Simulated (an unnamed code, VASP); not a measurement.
# LiBH4: VASP beside the unnamed code

Aim: how closely do two programs agree when they are given the same cell, functional and k mesh? The cell is taken from a series of runs on this material, whose earlier steps may have relaxed, scaled, displaced or heated it; both programs get it as it stands.

Method: plane waves, with VASP 6.6.1 beside it; HSE06, in the unnamed code.

### 1. The structure

It takes space group P6_3mc (No. 186, hexagonal). Conventional cell: a = 4.203 Å, b = 4.203 Å, c = 7.420 Å, α = 90.00°, β = 90.00°, γ = 120.00°. Nearest to Li lie 7 H at 1.91 to 2.11 Å and 3 B at 2.50 Å. B has 4 H at 1.22 Å and 3 Li at 2.50 Å nearest. H has 1 B at 1.22 Å and 1 Li at 1.91 Å nearest. Nearest to H lie 1 B at 1.22 Å. Farther neighbours are not listed.

As a file:

```xyz
12
Lattice="4.2028 0.0000 0.0000 -2.1014 3.6397 0.0000 0.0000 0.0000 7.4201" Properties=species:S:1:pos:R:3 pbc="T T T"
Li    0.0000    2.4265    0.8456
Li    2.1014    1.2132    4.5556
B     0.0000    2.4265    3.9742
B     2.1014    1.2132    0.2641
H     0.0000    2.4265    2.7549
H     2.1014    1.2132    6.4650
H     0.0000    1.2751    4.3881
H     0.9971    3.0022    4.3881
H    -0.9971    3.0022    4.3881
H     2.1014    2.3646    0.6781
H     1.1042    0.6375    0.6781
H     3.0985    0.6375    0.6781
```

### 2. VASP: single point, HSE06

A single point takes one fixed geometry, so differences don't come from the geometry; what else differs is listed under the comparison.

Lines of VASP's logs that name or quote its potential files are left out.

The run reads the wave functions of an earlier VASP run, which isn't shown here.

Input file INCAR:

```
SYSTEM = LiBH4
PREC = Accurate
ENCUT = 650
EDIFF = 1E-06
NELM = 100
ISMEAR = 0
SIGMA = 0.01
LREAL = .FALSE.
ALGO = Normal
LHFCALC = .TRUE.
AEXX = 0.25
GGA = PE
HFSCREEN = 0.208
LASPH = .TRUE.
NBANDS = 22
PRECFOCK = Fast
LORBIT = 11
LWAVE = .FALSE.
LCHARG = .FALSE.
KPAR = 8
ISIF = 2
```

Input file POSCAR:

```
LiBH4
1.0
    4.2027826574      0.0000000000      0.0000000000
   -2.1013913287      3.6397165479      0.0000000000
    0.0000000000      0.0000000000      7.4201176300
Li B H
2 2 8
Direct
    0.3333333300      0.6666666700      0.1139537700
    0.6666666700      0.3333333300      0.6139537700
    0.3333333300      0.6666666700      0.5355972800
    0.6666666700      0.3333333300      0.0355972800
    0.3333333300      0.6666666700      0.3712784000
    0.6666666700      0.3333333300      0.8712784000
    0.1751614100      0.3503228200      0.5913821800
    0.6496771800      0.8248385900      0.5913821800
    0.1751614100      0.8248385900      0.5913821800
    0.8248385900      0.6496771800      0.0913821800
    0.3503228200      0.1751614100      0.0913821800
    0.8248385900      0.1751614100      0.0913821800
```

Input file KPOINTS:

```
Automatic mesh
0
Gamma
6 6 2
0 0 0
```

Potentials, in the order of the species: Li_sv, B and H (PBE family, release 64).

Run with:

```bash
> mpirun -np 8 vasp_std
```

Numbers of over 12 decimals in the logs are rounded to 6 here.

Log:

```text
[banner, memory and clock lines left out]
running    8 mpi-ranks, on    1 nodes
 distrk:  each k-point on    1 cores,    8 groups
 distr:  one band on    1 cores,    1 groups

 POSCAR found type information on POSCAR LiB H
 POSCAR found :  3 types and      12 ions
|                                                                             |
|           W    W    AA    RRRRR   N    N  II  N    N   GGGG   !!!           |
|           W    W   A  A   R    R  NN   N  II  NN   N  G    G  !!!           |
|           W    W  A    A  R    R  N N  N  II  N N  N  G       !!!           |
|           W WW W  AAAAAA  RRRRR   N  N N  II  N  N N  G  GGG   !            |
|           WW  WW  A    A  R   R   N   NN  II  N   NN  G    G                |
|           W    W  A    A  R    R  N    N  II  N    N   GGGG   !!!           |
|                                                                             |
|     For optimal performance we recommend to set                             |
|       NCORE = 2 up to number-of-cores-per-socket                            |
|     NCORE specifies how many cores store one orbital (NPAR=cpu/NCORE).      |
|     This setting can greatly improve the performance of VASP for DFT.       |
|     The default, NCORE=1 might be grossly inefficient on modern             |
|     multi-core architectures or massively parallel machines. Do your        |
|     Unfortunately you need to use the default for GW and RPA                |
|     calculations (for HF NCORE is supported but not extensively tested      |
|     yet).                                                                   |
|                                                                             |

 LDA part: xc-table for (Slater+PW92), standard interpolation
 found WAVECAR, reading the header
 POSCAR, INCAR and KPOINTS ok, starting setup
 FFT: planning ... GRIDC
 FFT: planning ... GRID_SOFT
 FFT: planning ... GRID
 reading WAVECAR
 the WAVECAR file was read successfully
 initial charge from wavefunction
 entering main loop
       N       E                     dE             d eps       ncg     rms          rms(c)
DAV:   1    -0.539707175270E+02   -0.53971E+02   -0.35207E-01   652   0.416E+00    0.386E-01
DAV:   2    -0.539744983115E+02   -0.37808E-02   -0.18851E-02   878   0.703E-01    0.253E-01
DAV:   3    -0.539740798934E+02    0.41842E-03   -0.11843E-03   948   0.213E-01    0.145E-01
DAV:   4    -0.539739234051E+02    0.15649E-03   -0.16165E-04   762   0.717E-02    0.827E-02
DAV:   5    -0.539738814450E+02    0.41960E-04   -0.55616E-05   858   0.375E-02    0.487E-02
DAV:   6    -0.539738713070E+02    0.10138E-04   -0.12909E-05   888   0.199E-02    0.291E-02
DAV:   7    -0.539738698196E+02    0.14874E-05   -0.40048E-06   728   0.115E-02    0.175E-02
DAV:   8    -0.539738701511E+02   -0.33148E-06   -0.13271E-06   570   0.757E-03
   1 F= -.53973870E+02 E0= -.53973870E+02  d E =-.375921E-89
```

Hardware: 8 MPI ranks of Intel Xeon Platinum 8559C (Emerald Rapids), shared host.

OUTCAR, selected parts (step 2):

```text
ion  position               nearest neighbor table
   1  0.333  0.667  0.114-
   2  0.667  0.333  0.614-
   3  0.333  0.667  0.536-   5 1.22   9 1.22   8 1.22   7 1.22
   4  0.667  0.333  0.036-   6 1.22  12 1.22  11 1.22  10 1.22
   5  0.333  0.667  0.371-   3 1.22
   6  0.667  0.333  0.871-   4 1.22
   7  0.175  0.350  0.591-   3 1.22
   8  0.650  0.825  0.591-   3 1.22
   9  0.175  0.825  0.591-   3 1.22
  10  0.825  0.650  0.091-   4 1.22
  11  0.350  0.175  0.091-   4 1.22
  12  0.825  0.175  0.091-   4 1.22

  LATTYP: Found a hexagonal cell.
 ALAT       =     4.2027826574
 C/A-ratio  =     1.7655249474

 Subroutine GETGRP returns: Found 12 space group operations
 (whereof  6 operations were pure point group operations)

The static configuration has the point symmetry C_3v.
 The point group associated with its full space group is C_6v.

 Found     14 irreducible k-points:

   k-points           NKPTS =     14   k-points in BZ     NKDIM =     72   number of bands    NBANDS=     22

   dimension x,y,z NGX =    36 NGY =   36 NGZ =   64
   dimension x,y,z NGXF=    72 NGYF=   72 NGZF=  128

   ENCUT  =  650.0 eV  47.77 Ry    6.91 a.u.   8.74  8.74 15.42*2*pi/ulx,y,z

   NELECT =      20.0000    total number of electrons

 k-points in reciprocal lattice and weights: Automatic mesh
   0.00000000  0.00000000  0.00000000       0.014
   0.16666667 -0.00000000  0.00000000       0.083
   0.33333333 -0.00000000  0.00000000       0.083
   0.50000000 -0.00000000  0.00000000       0.042
   0.16666667  0.16666667  0.00000000       0.083
   0.33333333  0.16666667  0.00000000       0.167
   0.33333333  0.33333333  0.00000000       0.028
   0.00000000  0.00000000  0.50000000       0.014
   0.16666667 -0.00000000  0.50000000       0.083
[...]
0.33333333  0.16666667  0.50000000       0.167
   0.33333333  0.33333333  0.50000000       0.028

  exchange ACFDT corr.  =         0.00000000  see jH, gK, PRB 81, 115126

 average (electrostatic) potential at core
       1 -60.4671       2 -60.4671       3 -28.4435       4 -28.4435       5 -32.5363
       6 -32.5363       7 -32.7881       8 -32.7881       9 -32.7881      10 -32.7881
      11 -32.7881      12 -32.7881

 E-fermi :  -4.4195

 k-point     1 :       0.0000    0.0000    0.0000
  band No.  band energies     occupation
    ...
      6      -4.8222      2.00000
      7      -4.5797      2.00000
      8      -4.5797      2.00000
      9      -4.5599      2.00000
     10      -4.5599      2.00000
     11       3.6944      0.00000
     12       4.3606      0.00000
     13       5.1406      0.00000
     14       5.2139      0.00000
     15       5.2139      0.00000
    ...

 k-point     2 :       0.1667   -0.0000    0.0000
  band No.  band energies     occupation
    ...
      6      -5.2524      2.00000
      7      -5.0124      2.00000
      8      -4.7696      2.00000
      9      -4.7598      2.00000
     10      -4.6370      2.00000
     11       4.0058      0.00000
     12       4.3447      0.00000
     13       5.0976      0.00000
     14       5.3009      0.00000
     15       5.8131      0.00000
    ...

 k-point     3 :       0.3333   -0.0000    0.0000
  band No.  band energies     occupation
    ...
      6      -6.2331      2.00000
      7      -5.6632      2.00000
      8      -5.0545      2.00000
      9      -4.8752      2.00000
     10      -4.8430      2.00000
     11       3.7176      0.00000
     12       4.4070      0.00000
     13       4.8997      0.00000
     14       6.0417      0.00000
     15       6.3665      0.00000
    ...

  Total       -0.6325479     -0.6325479     -0.5467332      0.0000000     -0.0000000     -0.0000000
  in kB       -8.9287101     -8.9287101     -7.7173949      0.0000000     -0.0000000     -0.0000000
  external PRESSURE =      -8.5249384 kB  Pullay stress =       0.0000000 kB

  energy-cutoff  :      650.00
  volume of cell :      113.51
      direct lattice vectors                 reciprocal lattice vectors
     4.202782657  0.000000000  0.000000000     0.237937596  0.137373335  0.000000000
    -2.101391329  3.639716548  0.000000000     0.000000000  0.274746670  0.000000000
     0.000000000  0.000000000  7.420117630     0.000000000  0.000000000  0.134768753

 POSITION                                       TOTAL-FORCE (eV/Angst)
 -----------------------------------------------------------------------------------
     -0.00000      2.42648      0.84555         0.000000      0.000000      0.007507
      2.10139      1.21324      4.55561         0.000000      0.000000      0.007507
     -0.00000      2.42648      3.97419        -0.000000      0.000000      0.000380
      2.10139      1.21324      0.26414         0.000000     -0.000000      0.000380
     -0.00000      2.42648      2.75493        -0.000000      0.000000      0.099921
      2.10139      1.21324      6.46499         0.000000     -0.000000      0.099921
      0.00000      1.27508      4.38813        -0.000000      0.104181     -0.035936
      0.99714      3.00218      4.38813        -0.090223     -0.052090     -0.035936
     -0.99714      3.00218      4.38813         0.090223     -0.052090     -0.035936
      2.10139      2.36464      0.67807         0.000000     -0.104181     -0.035936
      1.10425      0.63754      0.67807         0.090223      0.052090     -0.035936
      3.09853      0.63754      0.67807        -0.090223      0.052090     -0.035936
 -----------------------------------------------------------------------------------
    total drift:                                0.000006     -0.000001     -0.001185

  FREE ENERGIE OF THE ION-ELECTRON SYSTEM (eV)
  ---------------------------------------------------
  free  energy   TOTEN  =       -53.9738701511 eV

  energy  without entropy=      -53.9738701511  energy(sigma->0) =      -53.97387015

 total charge
# of ion       s       p       d       tot
------------------------------------------
    1        2.006   0.036   0.000   2.041
    2        2.006   0.036   0.000   2.041
    3        0.694   1.416   0.000   2.109
    4        0.694   1.416   0.000   2.109
    5        0.626   0.016   0.000   0.642
    6        0.626   0.016   0.000   0.642
    7        0.613   0.020   0.000   0.633
    8        0.613   0.020   0.000   0.633
    9        0.613   0.020   0.000   0.633
   10        0.613   0.020   0.000   0.633
   11        0.613   0.020   0.000   0.633
   12        0.613   0.020   0.000   0.633
--------------------------------------------------
tot         10.329   3.053   0.000  13.381

[... 3 further parts left out ...]
```

The run ends at a pressure of -0.85 GPa, with forces up to 0.11 eV/Å.

[end of part 1 of 2]

[Lines on the potential files, build, host, timing and source positions are cut from VASP's logs without a mark.]

[Logs are printed without paths, hosts, clocks, repeated set-up lines and the standing remarks that a program may print on its own settings, such as how far it seeks lower states.]

[Hosts, paths, dates, database ids (printed as entryN), source tags and the programs' standing remarks are cut or masked in the printed files.]

[VASP runs that did not converge can be left out without a line of their own.]
